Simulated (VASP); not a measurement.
# ScGa3 (Pm-3m) in VASP: relaxation of cell and atoms with r2SCAN

Aim: the relaxation of cell and atoms of ScGa3 with r2SCAN.

Program: VASP 6.6.1. These are calculated values, not measurements. Logs are shortened: lines on timing, memory, paths and dates and some standing lists are left out, and cuts for length are marked.

## (1) The cell of the first run

Symmetry: Pm-3m, No. 221, cubic system. Conventional cell: a = 4.095 Å, b = 4.095 Å, c = 4.095 Å, α = 90.00°, β = 90.00°, γ = 90.00°. Within 3.8 Å of Sc (site symmetry m-3m) lie 12 Ga at 2.90 Å. Within 3.8 Å of Ga (site symmetry 4/mmm) lie 4 Sc at 2.90 Å and 8 Ga at 2.90 Å.

## (2) Relaxation of cell and atoms, r2SCAN

POSCAR reads:

```
ScGa3
1.0
    4.0950000000      0.0000000000      0.0000000000
    0.0000000000      4.0950000000      0.0000000000
    0.0000000000      0.0000000000      4.0950000000
Sc Ga
1 3
Direct
    0.0000000000      0.0000000000      0.0000000000
    0.0000000000      0.5000000000      0.5000000000
    0.5000000000      0.0000000000      0.5000000000
    0.5000000000      0.5000000000      0.0000000000
```

INCAR.step1 reads:

```
  PREC = Accurate
  ENCUT = 600
  ISMEAR = -1
  SIGMA = 0.1
  LREAL = False
  LASPH = True
  NELM = 80
  GGA = PE
  ALGO = Normal
  EDIFF = 1E-4
  LWAVE = True
  LCHARG = False
```

INCAR.step2 reads:

```
  PREC = Accurate
  ENCUT = 600
  EDIFF = 1E-7
  ISMEAR = -1
  SIGMA = 0.1
  LREAL = False
  LASPH = True
  NELM = 80
  ALGO = Normal
  ISIF = 3
  LWAVE = False
  LCHARG = False
  METAGGA = R2SCAN
  LMIXTAU = True
  IBRION = 2
  NSW = 80
  EDIFFG = -0.01
  ISTART = 1
```

KPOINTS reads:

```
regular mesh
0
Gamma
  8 8 8
```

Potentials or basis: VASP PAW PBE potentials, release 64 (Sc_sv, Ga_d).

Launch:

```bash
$ cat potpaw_PBE.64/Sc_sv/POTCAR potpaw_PBE.64/Ga_d/POTCAR > POTCAR
$ cp INCAR.step1 INCAR
$ mpirun -np 1 vasp_std > vasp.out
$ cp INCAR.step2 INCAR
$ mpirun -np 1 vasp_std > vasp.out
```

OUTCAR:

```text
PREC = Accurate
   ENCUT = 600
   EDIFF = 1E-7
   ISMEAR = -1
   LREAL = False
   LASPH = True
   NELM = 80
   ISIF = 3
   METAGGA = R2SCAN
   IBRION = 2
   NSW = 80
   EDIFFG = -0.01
   ISTART = 1

 ion  position               nearest neighbor table
   1  0.000  0.000  0.000-   2 2.90   3 2.90   4 2.90   2 2.90   3 2.90   2 2.90   4 2.90   2 2.90
                             3 2.90   4 2.90   3 2.90   4 2.90
   2  0.000  0.500  0.500-   1 2.90   3 2.90   4 2.90   1 2.90   4 2.90   1 2.90   3 2.90   1 2.90
                             3 2.90   4 2.90   4 2.90   3 2.90
   3  0.500  0.000  0.500-   1 2.90   2 2.90   4 2.90   1 2.90   4 2.90   2 2.90   4 2.90   4 2.90
                             1 2.90   2 2.90   1 2.90   2 2.90
   4  0.500  0.500  0.000-   1 2.90   2 2.90   3 2.90   2 2.90   3 2.90   1 2.90   3 2.90   3 2.90
                             1 2.90   2 2.90   2 2.90   1 2.90

  LATTYP: Found a simple cubic cell.
 ALAT       =     4.0950000000

  Lattice vectors:

 A1 = (   4.0950000000,   0.0000000000,   0.0000000000)
 A2 = (   0.0000000000,   4.0950000000,   0.0000000000)
 A3 = (   0.0000000000,   0.0000000000,   4.0950000000)

Analysis of symmetry for initial positions (statically):
=====================================================================
 Subroutine PRICEL returns:
 Original cell was already a primitive cell.

 Routine SETGRP: Setting up the symmetry group for a
 simple cubic supercell.

 Subroutine GETGRP returns: Found 48 space group operations
 (whereof 48 operations were pure point group operations)
 out of a pool of 48 trial point group operations.

The static configuration has the point symmetry O_h .

Analysis of symmetry for dynamics (positions and initial velocities):
=====================================================================
 Subroutine PRICEL returns:
 Original cell was already a primitive cell.

 Routine SETGRP: Setting up the symmetry group for a
 simple cubic supercell.

 Subroutine GETGRP returns: Found 48 space group operations
 (whereof 48 operations were pure point group operations)
 out of a pool of 48 trial point group operations.

The dynamic configuration has the point symmetry O_h .

 Subroutine INISYM returns: Found 48 space group operations
 (whereof 48 operations are pure point group operations),
 and found     1 'primitive' translations

----------------------------------------------------------------------------------------

                                     Primitive cell

  volume of cell :      68.6692

  direct lattice vectors                    reciprocal lattice vectors
     4.095000000  0.000000000  0.000000000     0.244200244  0.000000000  0.000000000
     0.000000000  4.095000000  0.000000000     0.000000000  0.244200244  0.000000000
     0.000000000  0.000000000  4.095000000     0.000000000  0.000000000  0.244200244

  length of vectors
     4.095000000  4.095000000  4.095000000     0.244200244  0.244200244  0.244200244

  position of ions in fractional coordinates (direct lattice)
     0.000000000  0.000000000  0.000000000
     0.000000000  0.500000000  0.500000000
     0.500000000  0.000000000  0.500000000
     0.500000000  0.500000000  0.000000000

  ion indices of the primitive-cell ions
   primitive index   ion index
                 1           1
                 2           2
                 3           3
                 4           4

----------------------------------------------------------------------------------------

 KPOINTS: regular mesh

Automatic generation of k-mesh.
 Grid dimensions read from file:
 generate k-points for:    8    8    8

 Generating k-lattice:

  Cartesian coordinates                     Fractional coordinates (reciprocal lattice)
     0.030525031  0.000000000  0.000000000     0.125000000  0.000000000  0.000000000
     0.000000000  0.030525031  0.000000000     0.000000000  0.125000000  0.000000000
     0.000000000  0.000000000  0.030525031     0.000000000  0.000000000  0.125000000

  Length of vectors
     0.030525031  0.030525031  0.030525031

  Shift w.r.t. Gamma in fractional coordinates (k-lattice)
     0.000000000  0.000000000  0.000000000

 Subroutine IBZKPT returns following result:
 ===========================================

 Found     35 irreducible k-points:

 Following reciprocal coordinates:
            Coordinates               Weight
  0.000000  0.000000  0.000000      1.000000
  0.125000  0.000000  0.000000      6.000000
  0.250000  0.000000  0.000000      6.000000
  0.375000  0.000000  0.000000      6.000000
  0.500000  0.000000  0.000000      3.000000
  0.125000  0.125000  0.000000     12.000000
[... 16 lines left out ...]
  0.375000  0.375000  0.125000     24.000000
  0.500000  0.375000  0.125000     24.000000
 [... further k-points ...]
   k-points           NKPTS =     35   k-points in BZ     NKDIM =     35   number of bands    NBANDS=     30
   number of dos      NEDOS =    301   number of ions     NIONS =      4
   total plane-waves  NPLWV =  46656
   dimension x,y,z NGX =    36 NGY =   36 NGZ =   36
   dimension x,y,z NGXF=    72 NGYF=   72 NGZF=   72
   ions per type =               1   3
   NGX,Y,Z   is equivalent  to a cutoff of  14.62, 14.62, 14.62 a.u.
   NGXF,Y,Z  is equivalent  to a cutoff of  29.23, 29.23, 29.23 a.u.
 SYSTEM =  unknown system
   PREC   = accura    normal or accurate (medium, high low for compatibility)
   ISTART =      1    job   : 0-new  1-cont  2-samecut
   ICHARG =      0    charge: 1-file 2-atom 10-const
   ISPIN  =      1    spin polarized calculation?
   LNONCOLLINEAR =      F non collinear calculations
   LSORBIT =      F    spin-orbit coupling
   LASPH  =      T    aspherical Exc in radial PAW
   ENCUT  =  600.0 eV  44.10 Ry    6.64 a.u.   8.18  8.18  8.18*2*pi/ulx,y,z
   NELM   =     80;   NELMIN=  2; NELMDL=  0     # of ELM steps
   EDIFF  = 0.1E-06   stopping-criterion for ELM
   LREAL  =      F    real-space projection
   EDIFFG = -.1E-01   stopping-criterion for IOM
   NSW    =     80    number of steps for IOM
   IBRION =      2    ionic relax: 0-MD 1-quasi-New 2-CG
   NFREE  =      1    steps in history (QN), initial steepest desc. (CG)
   ISIF   =      3    stress and relaxation
   ISYM   =      2    0-nonsym 1-usesym 2-fastsym
   POTIM  = 0.5000    time-step for ionic-motion
   TEBEG  =    0.0;   TEEND  =   0.0 temperature during run
   PSTRESS=    0.0 pullay stress
   NELECT =      50.0000    total number of electrons
   NUPDOWN=      -1.0000    fix difference up-down
   EMIN   =  10.00;   EMAX   =-10.00  energy-range for DOS
   EFERMI =   0.00;   METHOD = LEGACY
   ISMEAR =    -1;   SIGMA  =   0.10  broadening in eV -4-tet -1-fermi 0-gaus
   EFERMI_NEDOS =   21; number of points for ismear=-14 and -15
   IALGO  =     38    algorithm
   IMIX   =      4    mixing-type and parameters
     AMIX     =   0.40;   BMIX     =  1.00
     AMIX_MAG =   1.60;   BMIX_MAG =  1.00
  volume/ion in A,a.u.               =      17.17       115.85
  Fermi-wavevector in a.u.,A,eV,Ry     =   1.472802  2.783192 29.513005  2.169145
  Thomas-Fermi vector in A             =   2.587772
   LORBIT       =      0    0 simple, 1 ext, 2 COOP (PROOUT), +10 PAW based schemes
   METAGGA = R2SCAN    functional components
   LHFCALC =     F    Hartree Fock is set to
   AEXX    =    0.0000 exact exchange contribution
   IVDW    =     0    specifies the selected vdW correction
   LEPSILON=     F    determine dielectric tensor
   LRPA    =     F    only Hartree local field effects (RPA)
 conjugate gradient relaxation of ions
 non-spin polarized calculation
  energy-cutoff  :      600.00
  volume of cell :       68.67
 maximum number of plane-waves:      2320
 NGX is ok and might be reduce to    36
   NGX = 17   NGY = 17   NGZ = 17

--------------------------------------- Ionic step        1  -------------------------------------------

 number of electron      50.0000020 magnetization

 Free energy of the ion-electron system (eV)
  ---------------------------------------------------
  ext. energy  EPLUGINS =         0.00000000
  ---------------------------------------------------
  free energy    TOTEN  =       -47.79774928 eV

  energy without entropy =      -47.75264281  energy(sigma->0) =      -47.77519605

------------------------ aborting loop because EDIFF is reached ----------------------------------------

  FORCE on cell =-STRESS in cart. coord.  units (eV):
  Direction    XX          YY          ZZ          XY          YZ          ZX
  --------------------------------------------------------------------------------------
  -------------------------------------------------------------------------------------
  Total       -0.3532607     -0.3532607     -0.3532607      0.0000000     -0.0000000      0.0000000
  in kB       -8.2422205     -8.2422205     -8.2422205      0.0000000     -0.0000000      0.0000000
  external PRESSURE =      -8.2422205 kB  Pullay stress =       0.0000000 kB

 VOLUME and BASIS-vectors are now :
 -----------------------------------------------------------------------------
  energy-cutoff  :      600.00
  volume of cell :       68.67
      direct lattice vectors                 reciprocal lattice vectors
     4.095000000  0.000000000  0.000000000     0.244200244  0.000000000  0.000000000
     0.000000000  4.095000000  0.000000000     0.000000000  0.244200244  0.000000000
     0.000000000  0.000000000  4.095000000     0.000000000  0.000000000  0.244200244
[... 39 lines left out ...]
 POSITION                                       TOTAL-FORCE (eV/Angst)
 -----------------------------------------------------------------------------------
      0.00000      0.00000      0.00000        -0.000000      0.000000      0.000000
     -0.00000      2.03878      2.03878         0.000000     -0.000000      0.000000
      2.03878     -0.00000      2.03878        -0.000000     -0.000000      0.000000
      2.03878      2.03878      0.00000        -0.000000      0.000000      0.000000
 -----------------------------------------------------------------------------------
    total drift:                                0.000000      0.000000      0.000000

  FREE ENERGIE OF THE ION-ELECTRON SYSTEM (eV)
  ---------------------------------------------------
  free  energy   TOTEN  =       -47.7997212696 eV

  energy  without entropy=      -47.7544623486  energy(sigma->0) =      -47.77709181

--------------------------------------- Ionic step        3  -------------------------------------------

 number of electron      50.0000020 magnetization

 Free energy of the ion-electron system (eV)
  ---------------------------------------------------
  ext. energy  EPLUGINS =         0.00000000
  ---------------------------------------------------
  free energy    TOTEN  =       -47.79978408 eV

  energy without entropy =      -47.75454691  energy(sigma->0) =      -47.77716549

 E-fermi :   6.5656     XC(G=0): -12.6755

 val. band max:        6.5142830006   @ k =   0.2500   0.0000   0.0000
 cond. band min:       6.5894396581   @ k =   0.5000   0.1250   0.0000
 fundamental gap:      0.0751566575
 Fermi energy:         6.5655579075

 k-point     1 :       0.0000    0.0000    0.0000
  band No.  band energies     occupation
      1     -44.9437      2.00000
      2     -22.6576      2.00000
      3     -22.6576      2.00000
      4     -22.6576      2.00000
      5      -9.1959      2.00000
      6      -9.1810      2.00000
[... 781 lines left out ...]
     29       9.6770      0.00000
     30      10.1968      0.00000

 [... further k-points ...]
[... 5 lines left out ...]
  --------------------------------------------------------------------------------------
  -------------------------------------------------------------------------------------
  Total        0.0142993      0.0142993      0.0142993     -0.0000000      0.0000000      0.0000000
  in kB        0.3372450      0.3372450      0.3372450     -0.0000000      0.0000000      0.0000000
  external PRESSURE =       0.3372450 kB  Pullay stress =       0.0000000 kB

 VOLUME and BASIS-vectors are now :
 -----------------------------------------------------------------------------
  energy-cutoff  :      600.00
  volume of cell :       67.93
      direct lattice vectors                 reciprocal lattice vectors
     4.080312708  0.000000000  0.000000000     0.245079255 -0.000000000  0.000000000
     0.000000000  4.080312708  0.000000000    -0.000000000  0.245079255  0.000000000
    -0.000000000 -0.000000000  4.080312708    -0.000000000 -0.000000000  0.245079255

 POSITION                                       TOTAL-FORCE (eV/Angst)
 -----------------------------------------------------------------------------------
      0.00000      0.00000      0.00000        -0.000000      0.000000      0.000000
     -0.00000      2.04016      2.04016         0.000000     -0.000000      0.000000
      2.04016     -0.00000      2.04016        -0.000000     -0.000000      0.000000
      2.04016      2.04016      0.00000        -0.000000      0.000000      0.000000
 -----------------------------------------------------------------------------------
    total drift:                                0.000000      0.000000      0.000000

  FREE ENERGIE OF THE ION-ELECTRON SYSTEM (eV)
  ---------------------------------------------------
  free  energy   TOTEN  =       -47.7997840774 eV

  energy  without entropy=      -47.7545469096  energy(sigma->0) =      -47.77716549

 reached required accuracy - stopping structural energy minimisation
```

Wall time 21 min (1 thread of Intel Xeon 8259CL, shared host); peak memory 0.28 GiB.

Results:

```yaml
Free_energy: -47.7998 eV
Relaxed_volume: 16.98 Å³/atom
Relaxed_cell: a = 4.080 Å, b = 4.080 Å, c = 4.080 Å, α = 90.00°, β = 90.00°, γ = 90.00°
Space_group_after_relaxing_to_0.1_Å: Pm-3m (No. 221)
Energy_gained_by_relaxing: 0.5 meV/atom
Ionic_steps: 3
Pressure_after_relaxing: 0.0 GPa
Band_gap_on_the_k_mesh: zero (bands 25 and 26 overlap by 3.74 eV)
```

The path:
| step | energy change (eV) | largest force (eV/Å) | pressure (GPa) | volume (Å³) |
| --- | --- | --- | --- | --- |
| 1 | 0.0000 | 0.0000 | -0.82 | 68.67 |
| 2 | -0.0020 | 0.0000 | 0.20 | 67.80 |
| 3 | -0.0020 | 0.0000 | 0.03 | 67.93 |

Final structure:
```
CELL_PARAMETERS angstrom
4.08031 0.00000 0.00000
0.00000 4.08031 0.00000
0.00000 0.00000 4.08031
ATOMIC_POSITIONS crystal
Sc 0.00000 0.00000 0.00000
Ga 0.00000 0.50000 0.50000
Ga 0.50000 0.00000 0.50000
Ga 0.50000 0.50000 0.00000
```

Caveat: the PAW data sets were made with another functional, which shifts forces and pressure a little.

The gap in the log of VASP goes by the Fermi energy; the results here count the filled bands.